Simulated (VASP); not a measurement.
# Tl3C in VASP: relaxation of the atoms with PBEsol

Aim: the relaxation of the atoms of Tl3C with PBEsol.

Everything below comes from runs of VASP 6.6.1. Logs are shortened: lines on timing, memory, paths and dates and some standing lists are left out, and cuts for length are marked.

### Step 1. The cell of the first run

The cell holds a slab with vacuum, 4 atoms: a = 3.335 Å, b = 3.335 Å, c = 24.446 Å, α = 90.00°, β = 90.00°, γ = 109.47°.

### Step 2. Relaxation of the atoms, PBEsol

Contents of INCAR:

```
  ALGO = Normal
  DIPOL = 0.5 0.5 0.502
  EDIFF = 1E-7
  EDIFFG = -0.02
  ENCUT = 520
  GGA = PS
  GGA_COMPAT = False
  IBRION = 2
  IDIPOL = 3
  ISIF = 2
  ISMEAR = 0
  KPAR = 4
  LASPH = True
  LCHARG = False
  LDIPOL = True
  LREAL = False
  LWAVE = False
  NELM = 120
  NELMDL = -8
  NELMIN = 4
  NSW = 45
  PREC = Accurate
  SIGMA = 0.1
```

Contents of KPOINTS:

```
k-points
0
Gamma
  9 9 1
```

Contents of POSCAR:

```
Tl3C
1.0
    3.3348130646      0.0000000000      0.0000000000
   -1.1116043549      3.1440919093      0.0000000000
    0.0000000000      0.0000000000     24.4457269306
Tl C
3 1
Selective dynamics
Direct
    0.5000000000      0.5000000000      0.3477090301  F F F
    0.0000000000      0.0000000000      0.4590930553  F F F
    0.5000000000      0.5000000000      0.5704770805  F F F
    0.5000000000      1.0000000000      0.6302012198  F F T
```

Potentials or basis: VASP PAW PBE potentials, release 64 (Tl_d, C).

Run with:

```
cat potpaw_PBE.64/Tl_d/POTCAR potpaw_PBE.64/C/POTCAR > POTCAR
mpirun -np 4 vasp_std > vasp.out
```

OUTCAR:

```text
EDIFF = 1E-7
   EDIFFG = -0.02
   ENCUT = 520
   GGA = PS
   IBRION = 2
   ISIF = 2
   ISMEAR = 0
   LASPH = True
   LREAL = False
   NELM = 120
   NELMDL = -8
   NELMIN = 4
   NSW = 45
   PREC = Accurate

 ion  position               nearest neighbor table
   1  0.500  0.500  0.348-   2 3.33   2 3.33   2 3.85   2 3.85
   2  0.000  0.000  0.459-   3 3.33   3 3.33   1 3.33   1 3.33   3 3.85   3 3.85   1 3.85   1 3.85

   3  0.500  0.500  0.570-   4 2.22   4 2.22   2 3.33   2 3.33   2 3.85   2 3.85
   4  0.500  0.000  0.630-   3 2.22   3 2.22

  LATTYP: Found a base centered orthorhombic cell.
 ALAT       =     3.8507104411
 B/A-ratio  =     1.4142135624
 C/A-ratio  =     6.3483679972

  Lattice vectors:

 A1 = (   3.3348130646,   0.0000000000,   0.0000000000)
 A2 = (  -1.1116043549,   3.1440919093,   0.0000000000)
 A3 = (   0.0000000000,   0.0000000000,  24.4457269306)

Analysis of symmetry for initial positions (statically):
=====================================================================
 Subroutine PRICEL returns:
 Original cell was already a primitive cell.

 Routine SETGRP: Setting up the symmetry group for a
 base centered orthorhombic supercell.

 Subroutine GETGRP returns: Found  2 space group operations
 (whereof  2 operations were pure point group operations)
 out of a pool of  8 trial point group operations.

The static configuration has the point symmetry C_2 .

Analysis of symmetry for dynamics (positions and initial velocities):
=====================================================================
 Subroutine PRICEL returns:
 Original cell was already a primitive cell.

 Routine SETGRP: Setting up the symmetry group for a
 base centered orthorhombic supercell.

 Subroutine GETGRP returns: Found  2 space group operations
 (whereof  2 operations were pure point group operations)
 out of a pool of  8 trial point group operations.

The dynamic configuration has the point symmetry C_2 .

Analysis of constrained symmetry for selective dynamics:
=====================================================================
 Subroutine PRICEL returns:
 Original cell was already a primitive cell.

 Routine SETGRP: Setting up the symmetry group for a
 base centered orthorhombic supercell.

 Subroutine GETGRP returns: Found  2 space group operations
 (whereof  2 operations were pure point group operations)
 out of a pool of  8 trial point group operations.

The constrained configuration has the point symmetry C_2 .

 Subroutine INISYM returns: Found  2 space group operations
 (whereof  2 operations are pure point group operations),
 and found     1 'primitive' translations

----------------------------------------------------------------------------------------

                                     Primitive cell

  volume of cell :     256.3124

  direct lattice vectors                    reciprocal lattice vectors
     3.334813065  0.000000000  0.000000000     0.299866883  0.106018953  0.000000000
    -1.111604355  3.144091909  0.000000000     0.000000000  0.318056860  0.000000000
     0.000000000  0.000000000 24.445726931     0.000000000  0.000000000  0.040906945

  length of vectors
     3.334813065  3.334813065 24.445726931     0.318056860  0.318056860  0.040906945

  position of ions in fractional coordinates (direct lattice)
     0.500000000  0.500000000  0.347709030
     0.000000000  0.000000000  0.459093055
     0.500000000  0.500000000  0.570477080
     0.500000000  0.000000000  0.630201220

  ion indices of the primitive-cell ions
   primitive index   ion index
                 1           1
                 2           2
                 3           3
                 4           4

----------------------------------------------------------------------------------------

 KPOINTS: k-points

Automatic generation of k-mesh.
 Grid dimensions read from file:
 generate k-points for:    9    9    1

 Generating k-lattice:

  Cartesian coordinates                     Fractional coordinates (reciprocal lattice)
     0.033318543  0.011779884  0.000000000     0.111111111  0.000000000  0.000000000
     0.000000000  0.035339651  0.000000000     0.000000000  0.111111111  0.000000000
     0.000000000  0.000000000  0.040906945     0.000000000  0.000000000  1.000000000

  Length of vectors
     0.035339651  0.035339651  0.040906945

  Shift w.r.t. Gamma in fractional coordinates (k-lattice)
     0.000000000  0.000000000  0.000000000

 Subroutine IBZKPT returns following result:
 ===========================================

 Found     41 irreducible k-points:

 Following reciprocal coordinates:
            Coordinates               Weight
  0.000000  0.000000  0.000000      1.000000
  0.111111  0.000000  0.000000      2.000000
  0.000000  0.111111  0.000000      2.000000
  0.222222  0.000000  0.000000      2.000000
  0.000000  0.222222  0.000000      2.000000
  0.333333  0.000000  0.000000      2.000000
[... 16 lines left out ...]
 -0.111111  0.111111  0.000000      2.000000
  0.222222  0.222222  0.000000      2.000000
 [... further k-points ...]
   k-points           NKPTS =     41   k-points in BZ     NKDIM =     41   number of bands    NBANDS=     25
   number of dos      NEDOS =    301   number of ions     NIONS =      4
   total plane-waves  NPLWV = 150528
   dimension x,y,z NGX =    28 NGY =   28 NGZ =  192
   dimension x,y,z NGXF=    56 NGYF=   56 NGZF=  384
   ions per type =               3   1
   NGX,Y,Z   is equivalent  to a cutoff of  13.96, 13.96, 13.06 a.u.
   NGXF,Y,Z  is equivalent  to a cutoff of  27.92, 27.92, 26.11 a.u.
 SYSTEM =  unknown system
   PREC   = accura    normal or accurate (medium, high low for compatibility)
   ISTART =      0    job   : 0-new  1-cont  2-samecut
   ICHARG =      2    charge: 1-file 2-atom 10-const
   ISPIN  =      1    spin polarized calculation?
   LNONCOLLINEAR =      F non collinear calculations
   LSORBIT =      F    spin-orbit coupling
   LASPH  =      T    aspherical Exc in radial PAW
   ENCUT  =  520.0 eV  38.22 Ry    6.18 a.u.   6.20  6.20 45.45*2*pi/ulx,y,z
   NELM   =    120;   NELMIN=  4; NELMDL= -8     # of ELM steps
   EDIFF  = 0.1E-06   stopping-criterion for ELM
   LREAL  =      F    real-space projection
   EDIFFG = -.2E-01   stopping-criterion for IOM
   NSW    =     45    number of steps for IOM
   IBRION =      2    ionic relax: 0-MD 1-quasi-New 2-CG
   NFREE  =      1    steps in history (QN), initial steepest desc. (CG)
   ISIF   =      2    stress and relaxation
   ISYM   =      2    0-nonsym 1-usesym 2-fastsym
   POTIM  = 0.5000    time-step for ionic-motion
   TEBEG  =    0.0;   TEEND  =   0.0 temperature during run
   PSTRESS=    0.0 pullay stress
   NELECT =      43.0000    total number of electrons
   NUPDOWN=      -1.0000    fix difference up-down
   EMIN   =  10.00;   EMAX   =-10.00  energy-range for DOS
   EFERMI =   0.00;   METHOD = LEGACY
   ISMEAR =     0;   SIGMA  =   0.10  broadening in eV -4-tet -1-fermi 0-gaus
   EFERMI_NEDOS =   21; number of points for ismear=-14 and -15
   IALGO  =     38    algorithm
   IMIX   =      4    mixing-type and parameters
     AMIX     =   0.40;   BMIX     =  1.00
     AMIX_MAG =   1.60;   BMIX_MAG =  1.00
  volume/ion in A,a.u.               =      64.08       432.42
  Fermi-wavevector in a.u.,A,eV,Ry     =   0.902903  1.706239 11.091929  0.815234
  Thomas-Fermi vector in A             =   2.026163
   LORBIT       =      0    0 simple, 1 ext, 2 COOP (PROOUT), +10 PAW based schemes
   GGA     = PS    functional components
   LHFCALC =     F    Hartree Fock is set to
   AEXX    =    0.0000 exact exchange contribution
   IVDW    =     0    specifies the selected vdW correction
   LEPSILON=     F    determine dielectric tensor
   LRPA    =     F    only Hartree local field effects (RPA)
 conjugate gradient relaxation of ions
 non-spin polarized calculation
 Gauss-broadening in eV      SIGMA  =   0.10
  energy-cutoff  :      520.00
  volume of cell :      256.31
 maximum number of plane-waves:      6931
 NGX is ok and might be reduce to    28
   NGX = 13   NGY = 13   NGZ = 91

 dipolmoment           0.000000      0.000000     -0.020008 electrons x Angstroem

--------------------------------------- Ionic step        1  -------------------------------------------

 number of electron      43.0000001 magnetization

 Free energy of the ion-electron system (eV)
  ---------------------------------------------------
  ext. energy  EPLUGINS =         0.00000000
  ---------------------------------------------------
  free energy    TOTEN  =       -11.23084106 eV

  energy without entropy =      -11.21672633  energy(sigma->0) =      -11.22378370

------------------------ aborting loop because EDIFF is reached ----------------------------------------

  FORCE on cell =-STRESS in cart. coord.  units (eV):
  Direction    XX          YY          ZZ          XY          YZ          ZX
  --------------------------------------------------------------------------------------
  -------------------------------------------------------------------------------------
  Total       -1.0967818      1.2547660     -0.5999064     -0.9131874      0.0000000      0.0000000
  in kB       -6.8558472      7.8433870     -3.7499409     -5.7082213      0.0000000      0.0000000
  external PRESSURE =      -0.9208004 kB  Pullay stress =       0.0000000 kB
[... 99 lines left out ...]
  energy  without entropy=      -11.2216303613  energy(sigma->0) =      -11.22820280

--------------------------------------- Ionic step        4  -------------------------------------------

 number of electron      43.0000001 magnetization

 dipolmoment           0.000000      0.000000      0.165797 electrons x Angstroem

 Free energy of the ion-electron system (eV)
  ---------------------------------------------------
  ext. energy  EPLUGINS =         0.00000000
  ---------------------------------------------------
  free energy    TOTEN  =       -11.23496540 eV

  energy without entropy =      -11.22205641  energy(sigma->0) =      -11.22851090

 E-fermi :  -0.9658     XC(G=0):  -4.4366

 val. band max:       -0.9786137654   @ k =  -0.4444   0.1111   0.0000
 cond. band min:      -0.9536885676   @ k =  -0.3333   0.3333   0.0000
 fundamental gap:      0.0249251978
 Fermi energy:        -0.9657885027

 k-point     1 :       0.0000    0.0000    0.0000
  band No.  band energies     occupation
      1     -13.6361      2.00000
      2     -12.8671      2.00000
      3     -12.8324      2.00000
      4     -12.7494      2.00000
      5     -12.7163      2.00000
      6     -12.6249      2.00000
[... 661 lines left out ...]
     24       0.5972      0.00000
     25       0.9964      0.00000

 [... further k-points ...]

------------------------ aborting loop because EDIFF is reached ----------------------------------------

 vacuum level on the upper side and lower side of the slab       (xc-potential included)         1.393        -1.409

  FORCE on cell =-STRESS in cart. coord.  units (eV):
  Direction    XX          YY          ZZ          XY          YZ          ZX
  --------------------------------------------------------------------------------------
  -------------------------------------------------------------------------------------
  Total       -1.0077066      1.9286359     -0.2672898     -1.1170951      0.0000000      0.0000000
  in kB       -6.2990491     12.0556642     -1.6707954     -6.9828234      0.0000000      0.0000000
  external PRESSURE =       1.3619399 kB  Pullay stress =       0.0000000 kB

 VOLUME and BASIS-vectors are now :
 -----------------------------------------------------------------------------
  energy-cutoff  :      520.00
  volume of cell :      256.31
      direct lattice vectors                 reciprocal lattice vectors
     3.334813065  0.000000000  0.000000000     0.299866883  0.106018953  0.000000000
    -1.111604355  3.144091909  0.000000000     0.000000000  0.318056860  0.000000000
     0.000000000  0.000000000 24.445726931     0.000000000  0.000000000  0.040906945
[... 10 lines left out ...]
  FREE ENERGIE OF THE ION-ELECTRON SYSTEM (eV)
  ---------------------------------------------------
  free  energy   TOTEN  =       -11.2349653957 eV

  energy  without entropy=      -11.2220564092  energy(sigma->0) =      -11.22851090

 reached required accuracy - stopping structural energy minimisation

 vacuum level on the upper side and lower side of the slab         5.495         2.634
```

Wall time 11 min (4 MPI ranks of Intel Xeon Platinum 8259CL at 2.50GHz (Skylake/Cascade Lake), shared host); peak memory 0.57 GiB.

Results:

```
Free energy               : -11.2350 eV
Energy gained by relaxing : 1.0 meV/atom
Ionic steps               : 4
```

The path:
| step | energy change (eV) | largest force on free atoms (eV/Å) | pressure (GPa) |
| --- | --- | --- | --- |
| 1 | 0.0000 | 0.1816 | -0.09 |
| 2 | -0.0014 | 0.1477 | -0.05 |
| 3 | -0.0039 | 0.0402 | 0.08 |
| 4 | -0.0041 | 0.0018 | 0.14 |

Final structure:
```
Tl C
1.0
     3.33481    0.00000    0.00000
    -1.11160    3.14409    0.00000
     0.00000    0.00000   24.44573
Tl C
3 1
Cartesian
  1.1116 1.5720 8.5000
  0.0000 0.0000 11.2229
  1.1116 1.5720 13.9457
  1.6674 0.0000 15.3609
```

Caveat: the PAW data sets were made with another functional, which shifts forces and pressure a little; spin-orbit coupling is left out, which moves the levels of the heavy elements.
